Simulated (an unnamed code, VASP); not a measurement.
# MoS2 in two plane-wave programs

One calculation is typed for both programs; each brings its own data sets and cutoff. How far apart do they land? The cell is taken from a series of VASP runs on this material, whose earlier steps may have relaxed, scaled or displaced it; both programs get it as it stands.

Program: the unnamed code. Level of theory: plane waves, with VASP 6.6.1 beside it; band structure at HSE06. Results are calculated unless marked as measured.

**1. Starting point**

It takes space group P-6m2 (No. 187, hexagonal). The conventional cell has a = 3.184 Å, b = 3.184 Å, c = 17.335 Å, α = 90.00°, β = 90.00°, γ = 120.00°. Nearest to Mo lie 6 S at 2.40 Å. S has 3 Mo at 2.40 Å nearest. Farther neighbours and most contacts between anions are not listed.

**2. The unnamed code: band structure, HSE06**

The unnamed code runs on its default PAW (the set named soft_2) files.

Levels along a path test the potential and the projectors away from the mesh points.

input.yaml

```yaml
crystal:
  lattice:
    - [3.184125998, 0.0, 0.0]
    - [-1.592062999, 2.757534003, 0.0]
    - [0.0, 0.0, 17.3346]
  atoms:
    - { symbol: Mo, position: [0.0, 0.0, 0.0] }
    - { symbol: S, position: [0.333333333, 0.666666667, 0.0890605251] }
    - { symbol: S, position: [0.333333333, 0.666666667, 0.9109394749] }
hamiltonian:
  xc: { exchange: pbe, correlation: pbe, exx: { coeff: 0.25, omega: 0.2 } }
  pseudopotentials: { kind: paw }
kpoints:
  mp_grid: { grid: [6, 6, 2] }
  band_path:
    path:
      - [0.0, 0.0, 0.0]
      - [0.42857, 0.0, 0.0]
      - [0.40476, 0.19048, 0.0]
      - [0.33333, 0.33333, 0.0]
      - [0.19048, 0.19048, 0.0]
      - [0.0, 0.0, 0.07143]
      - [0.0, 0.0, 0.5]
      - [0.42857, 0.0, 0.5]
      - [0.38095, 0.2381, 0.5]
      - [0.19048, 0.19048, 0.5]
      - [0.5, 0.0, 0.35714]
      - [0.33333, 0.33333, 0.0]
      - [0.33333, 0.33333, 0.5]
    npoints: 1
scf:
  occupations: { method: gaussian, width: 0.02 }
  n_extra_bands: 7
output:
  forces: true
  stress: true
  eigenvalues: true
  write_density: true
  write_potential: true
  elf: true
  volumetric_format: npy
```

Started as:

```console
$ dft run input.yaml --threads 4 --pin off --max-ram 9216MiB --backend cpu --events-out ev --progress --plain --runs-dir out
```

Numbers of over 12 decimals in the logs are rounded to 6 here.

The program printed:

```text
Warning: output.stress: scf.convergence.dr2_threshold = 1e-7 eV (the SCF's general default) is looser than the 3e-10 eV advised for a printed stress (1e-10 eV for each atom of the cell: 3). What an SCF threshold leaves in a stress goes as its square root, and in the free energy as the threshold itself, and one threshold admits the most on a small cell: [figures from the program's tests cut] Set scf.convergence.dr2_threshold to 3e-10 eV or tighter. The threshold is an SCF's pass mark: one that does not reach it within its budget of iterations ends unconverged, or closes short of it on a stop that the run arms, and scf.convergence.dr2_threshold's page says what that costs each kind of run
Warning: output.stress: scf.exx.energy_threshold = 1e-6 eV is looser than the 3e-8 eV advised for a stress under a hybrid functional (1e-8 eV for each atom of the cell: 3). Every SCF of the exchange loop can meet its threshold on dr2 while the loop round them stops early: no threshold on dr2 bounds what that leaves in the stress. Set scf.exx.energy_threshold to 3e-8 eV or tighter. The threshold is the loop's pass mark: a loop that does not reach it within its budget of cycles ends unconverged, and scf.exx.energy_threshold's page has the law
scf.n_extra_bands = 7 over 13 filled bands (N_el = 26.0): the run solves 20 bands
Engine: dft, aarch64-unknown-linux-gnu
Pseudopotentials: kind: paw
Pseudopotential: Mo, paw, valence charge 14, recommended cutoff 420 eV (normal), Mo.paw
Pseudopotential: S, paw, valence charge 6, recommended cutoff 420 eV (normal), S.paw
Functional definition: unnamed
  parameter a_1 = 0.25
  parameter omega_1 = 0.2/angstrom
  exchange = pbe_x + (-a_1)*pbe_x_sr(omega_1) + a_1*exact_x_sr(omega_1)
  correlation = pbe_c
Crystal: 3 atoms, lattice volume = 152.204 Å³
Basis set: ecut = 420 eV, 3021 PW (Γ), exchange–correlation on 48×48×240 points (8 copies of the dense FFT grid, shifted against one another)
Bands: 20, of which v1, the nominal top of the filled ones, is band 13 counted from 1 (12 counted from 0)
Symmetry: 12 space group operations
Space group: P-6m2 (ITA 187), of the structure as read, at distance tolerance 5.3e-5 Å
k-points: 14 of 72 (time reversal used)
Non-local potential: Mo, projectors of the file, l = 0: 3, l = 1: 2, l = 2: 2, l = 3: 1
Non-local potential: S, projectors of the file, l = 0: 2, l = 1: 2, l = 2: 2
PAW form: soft (Blöchl's): semilocal exchange-correlation on the pseudo side does not see the compensation charge
PAW frozen core: Mo, regenerated for the run's functional, and the local potential with it (the file was generated under x = pbe(κ = 0.804, μ = 0.219515), c = pbe(β = 0.066725))
PAW frozen core: S, regenerated for the run's functional, and the local potential with it (the file was generated under x = pbe(κ = 0.804, μ = 0.219515), c = pbe(β = 0.066725))
PAW one-centre angular grid: Mo, 590 points (default); XC on 64 Gauss nodes
PAW one-centre angular grid: S, 110 points (default); XC on 64 Gauss nodes
Initial density: superposition of atomic densities (neutral atoms: chi_scale 0, normalization atom), corrected by the library's trained network
Initial wavefunctions: pseudopotential atomic-orbital guess
Functional: x = pbe(κ = 0.804, μ = 0.219515), c = pbe(β = 0.066725), warm-up for x = pbe(κ = 0.804, μ = 0.219515) + 0.25 (exact − pbe) at short range (hse, ω = 0.2 Å⁻¹), c = pbe(β = 0.066725)
SCF iter   1: F=—  HF=-6762.797154 eV  |F-HF|=—  |Δ(HF+E_count)|=         —  Δρ=3.30e-3  dr2=5.68e-3  ethr=1.77e-3  ⟨swp⟩=12.7  Hψ=1424  notcnv=0
preconditioner: auto → none  [insulator: Δε(μ)=1.530 eV  Ē_g=9.976 eV  σ=0.020 eV  W_gap=1.00  n_scr=10 (ndim 8)  ℏωp=12.8 eV  f_vac=0.619  D(μ)=0.00/eV (n_scr^D=0)]
SCF iter   2: F=—  HF=-6762.804214 eV  |F-HF|=—  |Δ(HF+E_count)|=   7.06e-3  Δρ=2.11e-3  dr2=9.23e-3  ethr=2.19e-5  ⟨swp⟩=5.1  Hψ=815  notcnv=0  defer=5
SCF iter   3: F=—  HF=-6762.805633 eV  |F-HF|=—  |Δ(HF+E_count)|=   1.42e-3  Δρ=1.75e-3  dr2=8.71e-3  ethr=2.19e-5  ⟨swp⟩=4.5  Hψ=763  notcnv=0  defer=10
iter 4 solved again at ethr=1.75e-6 eV; its pass at ethr=2.19e-5 eV (dr2=4.56e-4 eV) is discarded
SCF iter   4: F=—  HF=-6762.805299 eV  |F-HF|=—  |Δ(HF+E_count)|=   3.34e-4  Δρ=8.21e-4  dr2=4.33e-4  ethr=1.75e-6  ⟨swp⟩=2.2  Hψ=1076  notcnv=0
SCF iter   5: F=-6762.805897 eV  HF=-6762.805891 eV  |F-HF|=6.02e-6  |Δ(HF+E_count)|=   5.93e-4  Δρ=7.16e-5  dr2=2.38e-6  ethr=1.67e-6  ⟨swp⟩=4.9  Hψ=636  notcnv=0  defer=5
SCF 1 stopped early in 5 iterations: F = -6762.805897 eV  dr2 = 2.38e-6
  greatest PAW one-centre occupation: 0.998 electrons in one spin orbital (limit 2), on the Mo atom at site 0 (counted from 0), in its partial waves of l = 0
Initial density: handed on by an earlier stage of this run
Initial wavefunctions: those handed on with the density
Functional: x = pbe(κ = 0.804, μ = 0.219515) + 0.25 (exact − pbe) at short range (hse, ω = 0.2 Å⁻¹), c = pbe(β = 0.066725)
Exchange kernel: α = 0.2500, screened, ω = 0.2000 Å⁻¹, Wigner–Seitz truncation, v(0) = 1127.1445 eV·Å³, q-mesh 6×6×2, nearest image of the exchange supercell L = 19.10 Å, pair-density grid 15×15×75, without the augmentation charges, whose exchange is taken in its separable form by FFT convolution over the k-point mesh (sized by the pseudopotential files, 20×20×120 at the most), smooth part of the exact exchange by density-matrix convolution
Frozen-core exchange: fock
SCF iter   1: F=—  HF=-6765.848728 eV  |F-HF|=—  |Δ(HF+E_count)|=         —  Δρ=7.16e-3  dr2=1.58e-1  ethr=9.14e-8  ⟨swp⟩=13.2  Hψ=1762  notcnv=0
preconditioner: auto → none  [insulator: Δε(μ)=2.131 eV  Ē_g=11.455 eV  σ=0.020 eV  W_gap=1.00  n_scr=10 (ndim 8)  ℏωp=12.8 eV  f_vac=0.619  D(μ)=0.00/eV (n_scr^D=0)]
SCF iter   2: F=—  HF=-6765.886919 eV  |F-HF|=—  |Δ(HF+E_count)|=   3.82e-2  Δρ=9.35e-3  dr2=4.36e-1  ethr=9.14e-8  ⟨swp⟩=6.5  Hψ=1345  notcnv=0  recentre
SCF iter   3: F=—  HF=-6765.819842 eV  |F-HF|=—  |Δ(HF+E_count)|=   6.71e-2  Δρ=2.24e-3  dr2=1.08e-2  ethr=9.14e-8  ⟨swp⟩=6.1  Hψ=1272  notcnv=0  defer=2
SCF iter   4: F=—  HF=-6765.824415 eV  |F-HF|=—  |Δ(HF+E_count)|=   4.57e-3  Δρ=1.06e-3  dr2=2.27e-3  ethr=9.14e-8  ⟨swp⟩=4.5  Hψ=963  notcnv=0
SCF iter   5: F=—  HF=-6765.823950 eV  |F-HF|=—  |Δ(HF+E_count)|=   4.65e-4  Δρ=3.03e-4  dr2=1.21e-4  ethr=9.14e-8  ⟨swp⟩=4.0  Hψ=791  notcnv=0
SCF iter   6: F=—  HF=-6765.824267 eV  |F-HF|=—  |Δ(HF+E_count)|=   3.17e-4  Δρ=2.40e-4  dr2=2.18e-4  ethr=9.14e-8  ⟨swp⟩=4.1  Hψ=684  notcnv=0  defer=1
SCF iter   7: F=-6765.824229 eV  HF=-6765.824229 eV  |F-HF|=1.78e-7  |Δ(HF+E_count)|=   3.78e-5  Δρ=1.53e-5  dr2=8.28e-7  ethr=9.14e-8  ⟨swp⟩=3.4  Hψ=622  notcnv=0
SCF 2 stopped early in 7 iterations: F = -6765.824229 eV  dr2 = 8.28e-7
  Residual-converged pass: ⟨swp⟩=4.9  Hψ=791  notcnv=0  max |occ|·‖R‖ = 6.6e-6 eV (tolerance 6.7e-6 eV)  dr2=8.30e-7  dr2_onsite=1.78e-8  max |Δocc| = 0.0e0
hybrid outer 1: dexx = +8.290e-3 eV, tail = 1.19e-5 eV
Exchange kernel: α = 0.2500, screened, ω = 0.2000 Å⁻¹, Wigner–Seitz truncation, v(0) = 1127.1445 eV·Å³, q-mesh 6×6×2, nearest image of the exchange supercell L = 19.10 Å, pair-density grid 15×15×75, without the augmentation charges, whose exchange is taken in its separable form by FFT convolution over the k-point mesh (sized by the pseudopotential files, 20×20×120 at the most), smooth part of the exact exchange by density-matrix convolution
Frozen-core exchange: fock
SCF iter   1: F=—  HF=-6765.824197 eV  |F-HF|=—  |Δ(HF+E_count)|=         —  Δρ=2.47e-5  dr2=5.14e-7  ethr=2.29e-7  ⟨swp⟩=6.0  Hψ=774  notcnv=0
preconditioner: auto → none  [insulator: Δε(μ)=2.059 eV  Ē_g=11.440 eV  σ=0.020 eV  W_gap=1.00  n_scr=10 (ndim 8)  ℏωp=12.8 eV  f_vac=0.620  D(μ)=0.00/eV (n_scr^D=0)]
SCF iter   2: F=—  HF=-6765.824197 eV  |F-HF|=—  |Δ(HF+E_count)|=   7.80e-8  Δρ=9.66e-6  dr2=4.76e-8  ethr=1.88e-9  ⟨swp⟩=3.0  Hψ=541  notcnv=0
SCF iter   3: F=—  HF=-6765.824197 eV  |F-HF|=—  |Δ(HF+E_count)|=   1.24e-7  Δρ=2.29e-6  dr2=5.30e-9  ethr=1.02e-10  ⟨swp⟩=3.9  Hψ=712  notcnv=0  defer=8
SCF iter   4: F=-6765.824197 eV  HF=-6765.824197 eV  |F-HF|=4.84e-10  |Δ(HF+E_count)|=   1.67e-9  Δρ=6.76e-7  dr2=6.35e-10  ethr=1.64e-11  ⟨swp⟩=3.6  Hψ=619  notcnv=0  defer=9
SCF 3 converged in 4 iterations: F = -6765.824197 eV  dr2 = 6.35e-10
  Residual-converged pass: ⟨swp⟩=4.0  Hψ=688  notcnv=0  max |occ|·‖R‖ = 5.3e-7 eV (tolerance 5.4e-7 eV)  dr2=6.36e-10  dr2_onsite=2.36e-11  max |Δocc| = 0.0e0
hybrid outer 2: dexx = +2.282e-7 eV, tail = 7.73e-9 eV, Δε = 1.11e-3 eV (about 2.84e-5 eV left of the loop's levels), ΔF = 1.35e-3 eV/Å (tail 3.80e-4)
NSCF: frozen V_eff on 13 k-points
WARN: The input density's exchange-correlation potential varies sharply where the density is thin. Do not read a vacuum level from v_tot or v_xc, or from such a field of the output density. On a cell that repeats whose density bears no net charge and no dipole along the vacuum's axis use v_es (v_loc + v_h of the components); under efield.dipole_correction with no amplitude use v_es + v_field, which holds any external [...]
hybrid SCF converged: 2 outer / 11 inner (+5 warm-up), last move |dexx| = 2.28e-7 eV, tail = 7.73e-9 eV
Stability not checked: this state was not tested for a lower state beside it, because the functional holds exact exchange (a hybrid, or Hartree-Fock), whose exchange loop this test does not read (fock_operator; see scf.lower_state_search)
Free energy (F): -6765.824198 eV
Frozen-core exchange: fock
Harris-Foulkes:  -6765.824198 eV  (|F-HF|=4.84e-10)
Internal energy: -6765.824198 eV  (E = F + TS)
E sigma→0 (E₀):  -6765.824198 eV
Fermi energy:    0.369522 eV
--- Per-component energies (eV) ---
  E_band       = -475.610024
  E_kinetic    = 653.697615
  E_local      = -13082.779010  (includes V_loc(G=0)·N_el)
  E_nonlocal   = 196.956392
  E_hartree    = 6177.371117
  E_xc         = -302.958399
  E_vxc        = -322.610238  (∫ρ·V_xc dr)
  E_exx        = -64.779794  (= α·E_x^exact, valence–valence)
  E_paw        = -4413.921074  (= ΣΔE_a)
  E_vpaw       = -146.056907  (= ΣTr[D̂ρ^β])
  E_aug_tail   = 0.000040  (compensation charges beyond the density's cutoff)
  E_ewald      = 4071.215056
  E_core_change = -0.626140  (= ΣΔE_core)
  E_smearing   = -0.000000  (= −TS)
  E_closure    = 0.000000  (closes the sum)
  Σ components = -6765.824198   (vs F -6765.824198, Δ=2.73e-12)
--- Forces (eV/Å), atoms counted from 1 ---
  atom   1  Mo     0.00000000     0.00000000     0.00000000
  atom   2  S     -0.00000000    -0.00000000    -0.14343815
  atom   3  S     -0.00000000    -0.00000000     0.14343815
  max |Σ_I F_I| component: 7.05e-17 eV/Å
--- Stress (GPa, compression-positive) ---
       -1.285206      -0.000000       0.000000
        0.000000      -1.285206       0.000000
        0.000000       0.000000      -0.467697
  P = ⅓ Tr σ = -1.0127 GPa (-10.127 kbar)
--- Band table (eV; the first three rows and the last of 14) ---
  k-point 0: bands = [... 9 lower, -2.7289, -2.4774, -2.4774, -0.6602, 2.8362, 2.8362, 3.1317, 3.1317, ... 3 higher]
  k-point 1: bands = [... 9 lower, -2.7289, -2.4774, -2.4774, -0.6602, 2.8362, 2.8362, 3.1317, 3.1317, ... 3 higher]
  k-point 2: bands = [... 9 lower, -3.3743, -3.0959, -1.9936, -1.0247, 2.3595, 2.6614, 2.6822, 3.5217, ... 3 higher]
  k-point 13: bands = [... 9 lower, -4.8368, -3.9722, -3.1971, -0.7141, 1.3993, 3.2802, 3.7283, 5.2595, ... 3 higher]
```

Run time: 1.7 min. Hardware: 4 threads of Arm Neoverse V1, shared host; peak memory 2.3 GiB.

In the SCF lines HF is the Harris–Foulkes energy and dr2 the Hartree energy of the density residual, in eV; the loop may stop once dr2 is under the threshold and the program's other checks hold. Hψ counts applications of the Hamiltonian.

(Continued in part 2 of 2.)

[Lines on the potential files, build, host, timing and source positions are cut from VASP's logs without a mark.]

[Logs are printed without paths, hosts, clocks, repeated set-up lines and the standing remarks that a program may print on its own settings, such as how far it seeks lower states.]

[Hosts, paths, dates, database ids (printed as entryN), source tags and the programs' standing remarks are cut or masked in the printed files.]
